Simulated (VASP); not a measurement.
# Ca4Mg3C8O24 (a cell with a defect) in VASP: notebook

Ca4Mg3C8O24 (a cell with a defect) is run at these levels: LDA; tasks: single point.

Everything below comes from runs of VASP 6.6.1. Logs are shortened: lines on timing, memory, paths and dates and some standing lists are left out, and cuts for length are marked.

## 1. The cell of the first run

The cell holds a defect, 39 atoms: a = 7.698 Å, b = 7.698 Å, c = 7.698 Å, α = 77.28°, β = 77.28°, γ = 77.28°.

## 2. Single point, LDA

INCAR reads:

```
PREC = Accurate ; ENCUT = 520
EDIFF = 1E-6 ; ISMEAR = -1
SIGMA = 0.05 ; LREAL = Auto
LASPH = T ; NELM = 120
ALGO = Normal ; ISIF = 2
LWAVE = F ; LCHARG = T
GGA = CA ; LELF = T
LVHAR = T ; NELECT = 224.0
NBANDS = 136 ; GGA_COMPAT = F
```

KPOINTS reads:

```
regular mesh
0
Gamma
  1 1 1
```

POSCAR reads:

```
Ca4Mg3C8O24
1.0
   -4.8069000000     -2.7752650000      5.3340000000
    4.8069000000     -2.7752650000      5.3340000000
    0.0000000000      5.5505300000      5.3340000000
Ca Mg C O
4 3 8 24
Direct
   -0.0030512630      0.0029817312      0.0029379232
    0.5214122471      0.4629754167      0.0067446946
    0.4944998908      0.0193287826      0.5032691893
   -0.0008272215      0.4962290934      0.4832820426
    0.4810046943      0.5161208815      0.5142729994
    0.0049521443     -0.0318491205      0.4903952890
    0.0055461347      0.5219912449     -0.0215193818
    0.2539210742      0.2397123326      0.2415559445
    0.7412123292      0.7521757359      0.7485316949
    0.7475439053      0.7363308574      0.2476962909
    0.2503703100      0.2480403260      0.7548327086
    0.7519294051      0.2520022171      0.7414564543
    0.2552981127      0.7575552847      0.2558380162
    0.2502854977      0.7621954605      0.7480552247
    0.7554060034      0.2605756553      0.2644645355
    0.6166474063      0.3758061156      0.7124583641
    0.7144750955      0.6112692872      0.3764490930
    0.3737658550      0.7340812350      0.6157374619
    0.3986180829      0.6409156135      0.2653406943
    0.2605734474      0.3626350671      0.6052879235
    0.6066181397      0.2900315662      0.3757912390
    0.1281998595      0.9045630041      0.7400717821
    0.2297598095      0.1199177075      0.3857555538
    0.8818021811      0.2430329119      0.6109354357
    0.8705884982      0.1056464358      0.2944062358
    0.7673602095      0.8854612726      0.6237814426
    0.1094311527      0.7619930949      0.3902930377
    0.1346686095      0.3965629697      0.2212056162
    0.2280780104      0.6298130163      0.8874783021
    0.8889010474      0.7110109311      0.1247411899
    0.8596628590      0.6020540051      0.7751785240
    0.7940506209      0.3773995568      0.1149952666
    0.1203212528      0.2699603133      0.8830030233
    0.6454510559      0.8932614950      0.2421273441
    0.7450929625      0.1548996986      0.9013946655
    0.4040165712      0.2106070973      0.1332203511
    0.3722926528      0.1088380355      0.7754872345
    0.2421692405      0.8938782421      0.1215078230
    0.5857413966      0.7466559153      0.8565228232
```

Potentials or basis: VASP PAW LDA potentials, release 64 (Ca_sv, Mg, C, O).

Launch:

```
$ cat potpaw_LDA.64/Ca_sv/POTCAR potpaw_LDA.64/Mg/POTCAR potpaw_LDA.64/C/POTCAR potpaw_LDA.64/O/POTCAR > POTCAR
$ mpirun -np 1 vasp_gam > vasp.out
```

OUTCAR:

```text
PREC = Accurate
   ENCUT = 520
   EDIFF = 1E-6
   ISMEAR = -1
   LREAL = Auto
   LASPH = T
   NELM = 120
   ISIF = 2
   GGA = CA
   NELECT = 224.0

 ion  position               nearest neighbor table
   1  0.997  0.003  0.003-  38 2.20  35 2.24  22 2.26  33 2.37  25 2.47  30 2.48
   2  0.521  0.463  0.007-  36 2.26  32 2.34  39 2.34  16 2.42  19 2.56
   3  0.494  0.019  0.503-  37 2.29  23 2.32  21 2.36  34 2.38  26 2.41  18 2.48
   4  0.999  0.496  0.483-  24 2.26  28 2.27  27 2.30  20 2.34  17 2.43  31 2.49
   5  0.481  0.516  0.514-  18 1.95  16 2.02  17 2.07  19 2.11  21 2.17  20 2.18
   6  0.005  0.968  0.490-  27 1.86  25 1.99  26 2.05  23 2.21  22 2.24  24 2.41  13 2.83
   7  0.006  0.522  0.978-  30 1.97  29 1.99  31 2.03  32 2.13  33 2.16  28 2.24
   8  0.254  0.240  0.242-  36 1.27  23 1.28  28 1.35
   9  0.741  0.752  0.749-  26 1.26  39 1.30  31 1.31
  10  0.748  0.736  0.248-  17 1.25  30 1.29  34 1.29
  11  0.250  0.248  0.755-  33 1.25  37 1.27  20 1.29
  12  0.752  0.252  0.741-  24 1.25  16 1.27  35 1.29
  13  0.255  0.758  0.256-  19 1.26  38 1.30  27 1.35   6 2.83
  14  0.250  0.762  0.748-  18 1.25  22 1.28  29 1.32
  15  0.755  0.261  0.264-  21 1.28  32 1.32  25 1.33
  16  0.617  0.376  0.712-  12 1.27   5 2.02   2 2.42
  17  0.714  0.611  0.376-  10 1.25   5 2.07   4 2.43
  18  0.374  0.734  0.616-  14 1.25   5 1.95   3 2.48
  19  0.399  0.641  0.265-  13 1.26   5 2.11   2 2.56
  20  0.261  0.363  0.605-  11 1.29   5 2.18   4 2.34
  21  0.607  0.290  0.376-  15 1.28   5 2.17   3 2.36
  22  0.128  0.905  0.740-  14 1.28   6 2.24   1 2.26
  23  0.230  0.120  0.386-   8 1.28   6 2.21   3 2.32
  24  0.882  0.243  0.611-  12 1.25   4 2.26   6 2.41
  25  0.871  0.106  0.294-  15 1.33   6 1.99   1 2.47
  26  0.767  0.885  0.624-   9 1.26   6 2.05   3 2.41
  27  0.109  0.762  0.390-  13 1.35   6 1.86   4 2.30
  28  0.135  0.397  0.221-   8 1.35   7 2.24   4 2.27
  29  0.228  0.630  0.887-  14 1.32   7 1.99
  30  0.889  0.711  0.125-  10 1.29   7 1.97   1 2.48
  31  0.860  0.602  0.775-   9 1.31   7 2.03   4 2.49
  32  0.794  0.377  0.115-  15 1.32   7 2.13   2 2.34
  33  0.120  0.270  0.883-  11 1.25   7 2.16   1 2.37
  34  0.645  0.893  0.242-  10 1.29   3 2.38
  35  0.745  0.155  0.901-  12 1.29   1 2.24
  36  0.404  0.211  0.133-   8 1.27   2 2.26
  37  0.372  0.109  0.775-  11 1.27   3 2.29
  38  0.242  0.894  0.122-  13 1.30   1 2.20
  39  0.586  0.747  0.857-   9 1.30   2 2.34

  LATTYP: Found a trigonal (rhomboedric) cell.
 ALAT       =     7.6980477675
 COS(alpha) =     0.2201717439

  Lattice vectors:

 A1 = (  -4.8069000000,  -2.7752650000,   5.3340000000)
 A2 = (   4.8069000000,  -2.7752650000,   5.3340000000)
 A3 = (   0.0000000000,   5.5505300000,   5.3340000000)

Analysis of symmetry for initial positions (statically):
=====================================================================
 Subroutine PRICEL returns:
 Original cell was already a primitive cell.

 Routine SETGRP: Setting up the symmetry group for a
 trigonal (rhombohedral) supercell.

 Subroutine GETGRP returns: Found  1 space group operations
 (whereof  1 operations were pure point group operations)
 out of a pool of 12 trial point group operations.

The static configuration has the point symmetry C_1 .

Analysis of symmetry for dynamics (positions and initial velocities):
=====================================================================
 Subroutine PRICEL returns:
 Original cell was already a primitive cell.

 Routine SETGRP: Setting up the symmetry group for a
 trigonal (rhombohedral) supercell.

 Subroutine GETGRP returns: Found  1 space group operations
 (whereof  1 operations were pure point group operations)
 out of a pool of 12 trial point group operations.

The dynamic configuration has the point symmetry C_1 .

 Subroutine INISYM returns: Found  1 space group operations
 (whereof  1 operations are pure point group operations),
 and found     1 'primitive' translations

----------------------------------------------------------------------------------------

                                     Primitive cell

  volume of cell :     426.9468

  direct lattice vectors                    reciprocal lattice vectors
    -4.806900000 -2.775265000  5.334000000    -0.104017142 -0.060054325  0.062492188
     4.806900000 -2.775265000  5.334000000     0.104017142 -0.060054325  0.062492188
     0.000000000  5.550530000  5.334000000     0.000000000  0.120108650  0.062492188

  length of vectors
     7.698047767  7.698047767  7.698047758     0.135393358  0.135393358  0.135393358

  position of ions in fractional coordinates (direct lattice)
     0.996948737  0.002981731  0.002937923
     0.521412247  0.462975417  0.006744695
     0.494499891  0.019328783  0.503269189
     0.999172778  0.496229093  0.483282043
     0.481004694  0.516120882  0.514272999
     0.004952144  0.968150880  0.490395289
[... 31 lines left out ...]
     0.242169240  0.893878242  0.121507823
     0.585741397  0.746655915  0.856522823

  ion indices of the primitive-cell ions
   primitive index   ion index
                 1           1
                 2           2
                 3           3
                 4           4
                 5           5
                 6           6
[... 31 lines left out ...]
                38          38
                39          39

----------------------------------------------------------------------------------------

 KPOINTS: regular mesh

Automatic generation of k-mesh.
 Grid dimensions read from file:
 generate k-points for:    1    1    1

 Generating k-lattice:

  Cartesian coordinates                     Fractional coordinates (reciprocal lattice)
    -0.104017142 -0.060054325  0.062492188     1.000000000 -0.000000000  0.000000000
     0.104017142 -0.060054325  0.062492188    -0.000000000  1.000000000  0.000000000
     0.000000000  0.120108650  0.062492188     0.000000000  0.000000000  1.000000000

  Length of vectors
     0.135393358  0.135393358  0.135393358

  Shift w.r.t. Gamma in fractional coordinates (k-lattice)
     0.000000000  0.000000000  0.000000000

 Subroutine IBZKPT returns following result:
 ===========================================

 Found      1 irreducible k-points:

 Following reciprocal coordinates:
            Coordinates               Weight
  0.000000  0.000000  0.000000      1.000000
   k-points           NKPTS =      1   k-points in BZ     NKDIM =      1   number of bands    NBANDS=    136
   number of dos      NEDOS =    301   number of ions     NIONS =     39
   total plane-waves  NPLWV = 216000
   dimension x,y,z NGX =    60 NGY =   60 NGZ =   60
   dimension x,y,z NGXF=   120 NGYF=  120 NGZF=  120
   ions per type =               4   3   8  24
   NGX,Y,Z   is equivalent  to a cutoff of  12.96, 12.96, 12.96 a.u.
   NGXF,Y,Z  is equivalent  to a cutoff of  25.92, 25.92, 25.92 a.u.
 SYSTEM =  unknown system
   PREC   = accura    normal or accurate (medium, high low for compatibility)
   ISTART =      0    job   : 0-new  1-cont  2-samecut
   ICHARG =      2    charge: 1-file 2-atom 10-const
   ISPIN  =      1    spin polarized calculation?
   LNONCOLLINEAR =      F non collinear calculations
   LSORBIT =      F    spin-orbit coupling
   LASPH  =      T    aspherical Exc in radial PAW
   ENCUT  =  520.0 eV  38.22 Ry    6.18 a.u.  14.31 14.31 14.31*2*pi/ulx,y,z
   NELM   =    120;   NELMIN=  2; NELMDL= -5     # of ELM steps
   EDIFF  = 0.1E-05   stopping-criterion for ELM
   LREAL  =      T    real-space projection
   EDIFFG = 0.1E-04   stopping-criterion for IOM
   NSW    =      0    number of steps for IOM
   IBRION =     -1    ionic relax: 0-MD 1-quasi-New 2-CG
   NFREE  =      0    steps in history (QN), initial steepest desc. (CG)
   ISIF   =      2    stress and relaxation
   ISYM   =      2    0-nonsym 1-usesym 2-fastsym
   POTIM  = 0.5000    time-step for ionic-motion
   TEBEG  =    0.0;   TEEND  =   0.0 temperature during run
   PSTRESS=    0.0 pullay stress
   NELECT =     224.0000    total number of electrons
   NUPDOWN=      -1.0000    fix difference up-down
   EMIN   =  10.00;   EMAX   =-10.00  energy-range for DOS
   EFERMI =   0.00;   METHOD = LEGACY
   ISMEAR =    -1;   SIGMA  =   0.05  broadening in eV -4-tet -1-fermi 0-gaus
   EFERMI_NEDOS =   21; number of points for ismear=-14 and -15
   IALGO  =     38    algorithm
   IMIX   =      4    mixing-type and parameters
     AMIX     =   0.40;   BMIX     =  1.00
     AMIX_MAG =   1.60;   BMIX_MAG =  1.00
  volume/ion in A,a.u.               =      10.95        73.88
  Fermi-wavevector in a.u.,A,eV,Ry     =   1.320382  2.495160 23.720511  1.743408
  Thomas-Fermi vector in A             =   2.450212
   LORBIT       =      0    0 simple, 1 ext, 2 COOP (PROOUT), +10 PAW based schemes
   GGA     = CA    functional components
   LHFCALC =     F    Hartree Fock is set to
   AEXX    =    0.0000 exact exchange contribution
   IVDW    =     0    specifies the selected vdW correction
   LEPSILON=     F    determine dielectric tensor
   LRPA    =     F    only Hartree local field effects (RPA)
 non-spin polarized calculation
  energy-cutoff  :      520.00
  volume of cell :      426.95
 maximum number of plane-waves:      5722
 NGX is ok and might be reduce to    60
   NGX = 29   NGY = 29   NGZ = 29

 number of electron     224.0000001 magnetization

 Free energy of the ion-electron system (eV)
  ---------------------------------------------------
  ext. energy  EPLUGINS =         0.00000000
  ---------------------------------------------------
  free energy    TOTEN  =      -307.10361414 eV

  energy without entropy =     -307.10361414  energy(sigma->0) =     -307.10361414

 E-fermi :   2.8644     XC(G=0): -10.6043

 val. band max:        1.6051097039   @ k =   0.0000   0.0000   0.0000
 cond. band min:       5.9209820469   @ k =   0.0000   0.0000   0.0000
 fundamental gap:      4.3158723430
 Fermi energy:         2.8643714279

 k-point     1 :       0.0000    0.0000    0.0000
  band No.  band energies     occupation
      1     -36.5526      2.00000
      2     -36.4858      2.00000
      3     -36.4347      2.00000
      4     -36.0342      2.00000
      5     -21.2530      2.00000
      6     -20.7082      2.00000
[... 116 lines left out ...]
    123       7.7663      0.00000
    124       7.8382      0.00000
 [bands above 124 left out]

------------------------ aborting loop because EDIFF is reached ----------------------------------------

  FORCE on cell =-STRESS in cart. coord.  units (eV):
  Direction    XX          YY          ZZ          XY          YZ          ZX
  --------------------------------------------------------------------------------------
  -------------------------------------------------------------------------------------
  Total        8.8117912      9.9647807      6.7446463      3.6502093      0.6639782      0.2571828
  in kB       33.0674703     37.3942237     25.3102219     13.6979174      2.4916704      0.9651143
  external PRESSURE =      31.9239719 kB  Pullay stress =       0.0000000 kB

 VOLUME and BASIS-vectors are now :
 -----------------------------------------------------------------------------
  energy-cutoff  :      520.00
  volume of cell :      426.95
      direct lattice vectors                 reciprocal lattice vectors
    -4.806900000 -2.775265000  5.334000000    -0.104017142 -0.060054325  0.062492188
     4.806900000 -2.775265000  5.334000000     0.104017142 -0.060054325  0.062492188
     0.000000000  5.550530000  5.334000000     0.000000000  0.120108650  0.062492188

 POSITION                                       TOTAL-FORCE (eV/Angst)
 -----------------------------------------------------------------------------------
     -4.77790     -2.75876      5.34930         0.456292      0.590393      0.282862
     -0.28090     -2.69450      5.28670         0.239193     -0.351341     -0.066253
     -2.28410      1.36740      5.42520        -0.250768     -0.245064     -0.210038
     -2.41760     -1.46767     10.55430         0.006369      0.337181     -0.222890
      0.16880      0.08720      8.06180        -1.074446     -0.481151     -0.684059
      4.63000      0.02134      7.80630         1.645071     -0.131832      1.764146
[... 31 lines left out ...]
      3.13270     -2.47840      6.70780        -1.908492      2.190838     -0.267441
      0.77350      1.05640     11.67570        -0.598350     -1.813655      0.369679
 -----------------------------------------------------------------------------------
    total drift:                                0.015647     -0.008332     -0.013409

  FREE ENERGIE OF THE ION-ELECTRON SYSTEM (eV)
  ---------------------------------------------------
  free  energy   TOTEN  =      -307.1036141408 eV

  energy  without entropy=     -307.1036141408  energy(sigma->0) =     -307.10361414
```

Run time: 3.4 min. Hardware: 1 thread of AMD EPYC 7R13, shared host; peak memory 0.35 GiB.

What came out:

| Property | Result |
| --- | --- |
| Free energy | -307.1036 eV |
| Largest force | 4.774 eV/Å |

Forces in eV/Å, atoms in the order of the input:
```
Ca   0.456  0.590  0.283
Ca   0.239 -0.351 -0.066
Ca  -0.251 -0.245 -0.210
Ca   0.006  0.337 -0.223
Mg  -1.074 -0.481 -0.684
Mg   1.645 -0.132  1.764
Mg  -0.841  1.070 -0.406
C   -0.050 -1.060  0.704
C    0.587  4.551 -1.317
C    3.426 -1.686  0.730
C   -2.630 -0.018  0.316
C    0.370  2.130  0.264
C    3.081 -2.458  0.560
C   -0.134  2.683 -1.471
C   -1.505 -1.098  0.218
O    2.834  0.414  0.003
O   -1.754  2.933  0.060
O   -0.380 -1.542  0.486
O   -0.364  1.068 -0.640
O    1.095 -1.837  0.567
O   -0.135 -0.201 -0.124
O    0.399 -0.598 -0.544
O    0.620  1.378 -0.704
O   -2.583 -1.228 -0.284
O    1.814 -0.807  0.158
O   -0.143 -1.439  0.368
O   -2.058 -0.133 -0.480
O   -1.704  0.134 -0.595
O   -0.035 -1.001  0.470
O   -0.439 -1.156  0.181
O   -0.749 -1.621  0.650
O   -0.220  1.837  0.060
O    2.530  1.628  0.327
O   -1.101  0.210  0.128
O   -0.014 -1.513 -0.256
O    1.706  0.109  0.120
O   -0.138 -0.846 -0.516
O   -1.908  2.191 -0.267
O   -0.598 -1.814  0.370
```

Levels at points of the mesh, in eV from the Fermi level:
```csv
k point,band 109,band 110,band 111,band 112,band 113,band 114,band 115,band 116
"(0.00, 0.00, 0.00)",-1.60,-1.50,-1.44,-1.26,3.06,3.27,3.33,3.63
```

Caveat: the k points lie up to 0.85 Å⁻¹ apart, too coarse for converged energies, forces and pressures; the cell carries a net charge on a neutralising background, which shifts energy and pressure; the cell is charged against a uniform background, so pressure and absolute levels hang on convention.

(Continued in part 2 of 3.)
